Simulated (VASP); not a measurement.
# SrIn15O24 (a cell with a defect) in VASP: single point with PBE

Aim: the single point of SrIn15O24 (a cell with a defect) with PBE.

Everything below comes from runs of VASP 6.6.1. Logs are shortened: lines on timing, memory, paths and dates and some standing lists are left out, and cuts for length are marked.

## (1) The cell of the first run

The cell holds a defect, 40 atoms: a = 8.910 Å, b = 8.910 Å, c = 8.910 Å, α = 109.47°, β = 109.47°, γ = 109.47°.

## (2) Single point, PBE, collinear spin

Input file INCAR:

```
SYSTEM = SrIn15O24
PREC = Accurate
ENCUT = 520
EDIFF = 1E-6
ISMEAR = -1
SIGMA = 0.01
LREAL = Auto
LASPH = .True.
NELM = 200
ALGO = Normal
ISIF = 2
LWAVE = .False.
LCHARG = .False.
ISPIN = 2
MAGMOM = 0 0 0 0 0 0 0 0 0 0 0 0 0 0 0 0 0.06 0.06 0.01 0.06 0.06 0.04 0.06 0.04 0.06 0.01 0.01 0.04 0.01 0.04 0.06 0.04 0.06 0.06 0.06 0.01 0.04 0.01 0.06 0.06
LORBIT = 11
NUPDOWN = 1.0
GGA = PE
NBANDS = 204
GGA_COMPAT = .False.
```

Input file KPOINTS:

```
Automatic mesh
0
Gamma
  1 1 1
  0.25 0.25 0.25
```

Input file POSCAR:

```
SrIn15O24
1.0
   -5.1442825100      5.1442825100      5.1442825100
    5.1442825100     -5.1442825100      5.1442825100
    5.1442825100      5.1442825100     -5.1442825100
In Sr O
15 1 24
Direct
    0.2848789758      0.5333561991      0.7575655326
    0.7146397675      0.4671389690      0.2407960271
   -0.0002875180      0.5002234832     -0.0008599054
   -0.0003098737      0.0002771458      0.4991021789
    0.7579836005      0.2853510335      0.5322135241
    0.2414813222      0.7151153725      0.4660008072
    0.7834318955      0.0370885985      0.7503764712
    0.2158863473      0.9632693552      0.2478343377
    0.5327136555      0.7585455321      0.2843432293
    0.7509812069      0.7840756847      0.0360989340
    0.4997810894      0.0002561942     -0.0008839823
    0.2484203956      0.2163590152      0.9621272433
    0.4666412276      0.2418180245      0.7137973419
    0.9626922700      0.2489634575      0.2153607737
    0.0366955268      0.7514378707      0.7829171983
    0.4996875991      0.5001754766      0.4990740397
    0.5277685771      0.7950351793      0.5404840643
    0.7946466898      0.5417184679      0.5272048608
    0.5058987184      0.2283805628      0.9576632048
    0.7752778484      0.7343795174      0.2667490771
    0.2048479357      0.4587999199      0.4711379944
    0.2718856976      0.0121535354      0.0445561404
    0.4583675613      0.4721576572      0.2040815291
    0.9539578794      0.7279784982      0.9870074212
    0.7319911135      0.2247490753      0.2649920550
    0.9584767009      0.5064531890      0.2274140838
    0.2278107338      0.9588731461      0.5053914598
    0.0453542613      0.2723844653      0.0111953494
    0.0410627599      0.4940152392      0.7709155287
    0.7275757502      0.9882349251      0.9536454450
    0.2654788175      0.7326045845      0.2235126815
    0.9878018913      0.9546824149      0.7268379920
    0.7339126615      0.2678904166      0.7747013721
    0.2674116071      0.7756903941      0.7332165042
    0.2241767465      0.2661306491      0.7314840663
    0.4935212701      0.7721289076      0.0405781343
    0.0118036729      0.0459406894      0.2715064287
    0.7714876711      0.0414836851      0.4929001429
    0.5410332753      0.5282587647      0.7941075761
    0.4715979466      0.2052904947      0.4575819604
```

Potentials or basis: VASP PAW PBE potentials, release 64 (In_d, Sr_sv, O).

Command:

```console
$ cat potpaw_PBE.64/In_d/POTCAR potpaw_PBE.64/Sr_sv/POTCAR potpaw_PBE.64/O/POTCAR > POTCAR
$ mpirun -np 1 vasp_std > vasp.out
```

OUTCAR:

```text
SYSTEM = SrIn15O24
   PREC = Accurate
   ENCUT = 520
   EDIFF = 1E-6
   ISMEAR = -1
   LREAL = Auto
   LASPH = .True.
   NELM = 200
   ISIF = 2
   ISPIN = 2
   LORBIT = 11
   NUPDOWN = 1.0
   GGA = PE

 ion  position               nearest neighbor table
   1  0.285  0.533  0.758-  29 2.13  35 2.17  21 2.19  39 2.21  36 2.24  34 2.29  11 3.40  15 3.41
                            10 3.41  16 3.45  13 3.47   6 3.47  12 3.82   3 3.84   9 3.85   5 3.85
   2  0.715  0.467  0.241-  26 2.13  20 2.17  18 2.19  23 2.21  19 2.24  25 2.29  11 3.40  14 3.41
                            12 3.41  16 3.45   5 3.47   9 3.47  10 3.82   3 3.84   6 3.85  13 3.85
   3  1.000  0.500  0.999-  31 2.17  33 2.17  26 2.17  29 2.17  24 2.23  28 2.23   8 3.38   7 3.38
                             6 3.40   5 3.40  15 3.41  14 3.41   2 3.84   1 3.84   9 3.88  13 3.88
   4  1.000  0.000  0.499-  27 2.17  38 2.17  20 2.17  35 2.17  37 2.23  32 2.23  10 3.38  12 3.38
                            13 3.40   9 3.40   8 3.41   7 3.41   5 3.84   6 3.84  14 3.88   1 3.88
   5  0.758  0.285  0.532-  38 2.13  25 2.17  40 2.19  18 2.22  29 2.24  33 2.29   3 3.40   7 3.41
                            15 3.41  16 3.45  13 3.47   2 3.47  14 3.82   4 3.84   9 3.85   1 3.85
   6  0.241  0.715  0.466-  27 2.13  34 2.17  17 2.19  21 2.22  26 2.24  31 2.29   3 3.40   8 3.41
                            14 3.41  16 3.45   9 3.47   1 3.47  15 3.82   4 3.84  13 3.85   2 3.85
   7  0.783  0.037  0.750-  17 2.13  30 2.17  33 2.20  32 2.22  28 2.26  38 2.28   3 3.38   5 3.41
                             4 3.41   9 3.41  14 3.41  12 3.41  13 3.82  11 3.88  16 3.91  10 3.94
   8  0.216  0.963  0.248-  40 2.13  22 2.17  31 2.20  37 2.22  24 2.26  27 2.28   3 3.38   6 3.41
                             4 3.41  13 3.41  10 3.41  15 3.41   9 3.82  11 3.88  16 3.91  12 3.94
   9  0.533  0.759  0.284-  36 2.13  31 2.17  23 2.19  17 2.21  38 2.24  20 2.29   4 3.40  10 3.41
[... 37 lines left out ...]
  39  0.541  0.528  0.794-  10 2.13  13 2.19   1 2.21  16 2.44
  40  0.472  0.205  0.458-   8 2.13   5 2.19  13 2.21  16 2.44

  LATTYP: Found a body centered cubic cell.
 ALAT       =    10.2885650200

  Lattice vectors:

 A1 = (  -5.1442825100,   5.1442825100,   5.1442825100)
 A2 = (   5.1442825100,  -5.1442825100,   5.1442825100)
 A3 = (   5.1442825100,   5.1442825100,  -5.1442825100)

Analysis of symmetry for initial positions (statically):
=====================================================================
 Subroutine PRICEL returns:
 Original cell was already a primitive cell.

 Routine SETGRP: Setting up the symmetry group for a
 body centered cubic supercell.

 Subroutine GETGRP returns: Found  1 space group operations
 (whereof  1 operations were pure point group operations)
 out of a pool of 48 trial point group operations.

The static configuration has the point symmetry C_1 .

Analysis of symmetry for dynamics (positions and initial velocities):
=====================================================================
 Subroutine PRICEL returns:
 Original cell was already a primitive cell.

 Routine SETGRP: Setting up the symmetry group for a
 body centered cubic supercell.

[... 228 lines left out ...]
  band No.  band energies     occupation
      1     -26.7322      1.00000
      2     -12.5733      1.00000
      3     -12.5707      1.00000
      4     -12.5327      1.00000
      5     -12.3437      1.00000
      6     -12.1585      1.00000
[... 178 lines left out ...]
    185      10.5868      0.00000
    186      10.7118      0.00000
 Fermi energy:         4.7807194734

 spin component 2

 k-point     1 :       0.2500    0.2500    0.2500
  band No.  band energies     occupation
      1     -26.7311      1.00000
      2     -12.5159      1.00000
      3     -12.5151      1.00000
      4     -12.4864      1.00000
      5     -12.2879      1.00000
      6     -12.1079      1.00000
[... 178 lines left out ...]
    185      10.6032      0.00000
    186      10.7368      0.00000
 [bands above 186 left out]

------------------------ aborting loop because EDIFF is reached ----------------------------------------

  FORCE on cell =-STRESS in cart. coord.  units (eV):
  Direction    XX          YY          ZZ          XY          YZ          ZX
  --------------------------------------------------------------------------------------
  -------------------------------------------------------------------------------------
  Total       11.4765068     11.4876753     11.4417147     -1.2518509     -1.2040112     -1.2502452
  in kB       33.7664867     33.7993471     33.6641205     -3.6832295     -3.5424741     -3.6785050
  external PRESSURE =      33.7433181 kB  Pullay stress =       0.0000000 kB

 VOLUME and BASIS-vectors are now :
 -----------------------------------------------------------------------------
  energy-cutoff  :      520.00
  volume of cell :      544.55
      direct lattice vectors                 reciprocal lattice vectors
    -5.144282510  5.144282510  5.144282510     0.000000000  0.097195284  0.097195284
     5.144282510 -5.144282510  5.144282510     0.097195284  0.000000000  0.097195284
     5.144282510  5.144282510 -5.144282510     0.097195284  0.097195284  0.000000000

 POSITION                                       TOTAL-FORCE (eV/Angst)
 -----------------------------------------------------------------------------------
      5.17537      2.61889      0.31210         0.003480     -0.000906      0.010443
     -0.03449      2.51194      4.84068        -0.004969     -0.012424      0.000853
      2.57035      7.70937      2.57624        -0.004997     -0.008509     -0.001792
     -2.57374      7.70879      2.57659         0.001493     -0.004837     -0.002309
      0.30650      5.16921      2.62935         0.006626      0.010977     -0.002756
      4.83375     -0.03927      2.52376        -0.004269     -0.001201     -0.005022
[... 32 lines left out ...]
      4.01940      4.15083      1.41563        -0.001829      0.018576      0.000861
      0.98397      3.72389      1.12817        -0.015527      0.005346     -0.004179
 -----------------------------------------------------------------------------------
    total drift:                               -0.022919     -0.021494     -0.017143

  FREE ENERGIE OF THE ION-ELECTRON SYSTEM (eV)
  ---------------------------------------------------
  free  energy   TOTEN  =      -222.7307740278 eV

  energy  without entropy=     -222.7165414566  energy(sigma->0) =     -222.72365774

 total charge

# of ion       s       p       d       tot
------------------------------------------
    1        0.638   0.625  10.043  11.306
    2        0.638   0.625  10.043  11.306
    3        0.640   0.637  10.057  11.334
    4        0.640   0.638  10.057  11.335
    5        0.638   0.624  10.043  11.305
    6        0.638   0.625  10.043  11.306
[... 32 lines left out ...]
   39        1.565   3.432   0.000   4.997
   40        1.565   3.433   0.000   4.998
--------------------------------------------------
tot         49.220  97.466 150.960 297.647

 magnetization (x)

# of ion       s       p       d       tot
------------------------------------------
    1       -0.002  -0.002   0.003  -0.002
    2       -0.002  -0.002   0.003  -0.002
    3       -0.002  -0.002   0.005   0.001
    4       -0.002  -0.002   0.006   0.001
    5       -0.002  -0.002   0.003  -0.001
    6       -0.002  -0.002   0.003  -0.001
[... 32 lines left out ...]
   39        0.001   0.052   0.000   0.053
   40        0.001   0.049   0.000   0.049
--------------------------------------------------
tot         -0.026   0.834   0.046   0.854
```

Run time: 34 min. Hardware: 1 thread of Intel Xeon 8259CL, shared host; peak memory 1 GiB.

What came out:

```yaml
Free_energy: -222.7308 eV
Pressure: 3.4 GPa
Largest_force: 0.026 eV/Å
Net_moment: 1.00 μB per cell
Site_moments: In -0.00, +0.00 (each value once); Sr -0.00; O +0.05, +0.01, +0.03 (each value once) μB
Valence_electrons_inside_the_program's_atomic_spheres: In 11.31, 11.33, 11.34, 11.30 (each value once); Sr 8.13; O 5.00, 4.99, 4.98 (each value once)
```

Forces on the atoms (eV/Å):
```
In   0.003 -0.001  0.010
In  -0.005 -0.012  0.001
In  -0.005 -0.009 -0.002
In   0.001 -0.005 -0.002
In   0.007  0.011 -0.003
In  -0.004 -0.001 -0.005
In  -0.003 -0.010  0.004
In  -0.009  0.008 -0.011
In  -0.003 -0.007  0.014
In   0.005  0.002 -0.023
In  -0.001 -0.013 -0.005
In  -0.008 -0.006  0.019
In   0.004 -0.001 -0.010
In   0.008  0.006  0.010
In  -0.006  0.003  0.007
Sr   0.001  0.001  0.000
O    0.026  0.002  0.003
O   -0.004  0.005  0.016
O    0.001  0.014  0.001
O   -0.005  0.004 -0.003
O    0.001 -0.005 -0.022
O    0.015 -0.005 -0.002
O    0.003 -0.016  0.002
O   -0.003 -0.006  0.014
O    0.001  0.008 -0.003
O    0.001  0.000  0.007
O    0.001  0.003  0.007
O    0.005  0.008 -0.010
O    0.003 -0.002 -0.013
O   -0.012  0.008  0.001
O   -0.001  0.004  0.005
O    0.013  0.002 -0.019
O   -0.001 -0.001 -0.006
O    0.000 -0.003  0.004
O    0.003  0.002  0.001
O   -0.003 -0.006  0.001
O   -0.012 -0.001  0.010
O    0.000 -0.006  0.005
O   -0.002  0.019  0.001
O   -0.016  0.005 -0.004
```

Stress tensor (GPa, compression positive):
```
 3.38 -0.37 -0.37
-0.37  3.38 -0.35
-0.37 -0.35  3.37
```

Caveat: the k points lie up to 0.86 Å⁻¹ apart, too coarse for converged energies, forces and pressures; the total moment is fixed, so each spin has its own Fermi level and the state may be an excited one.
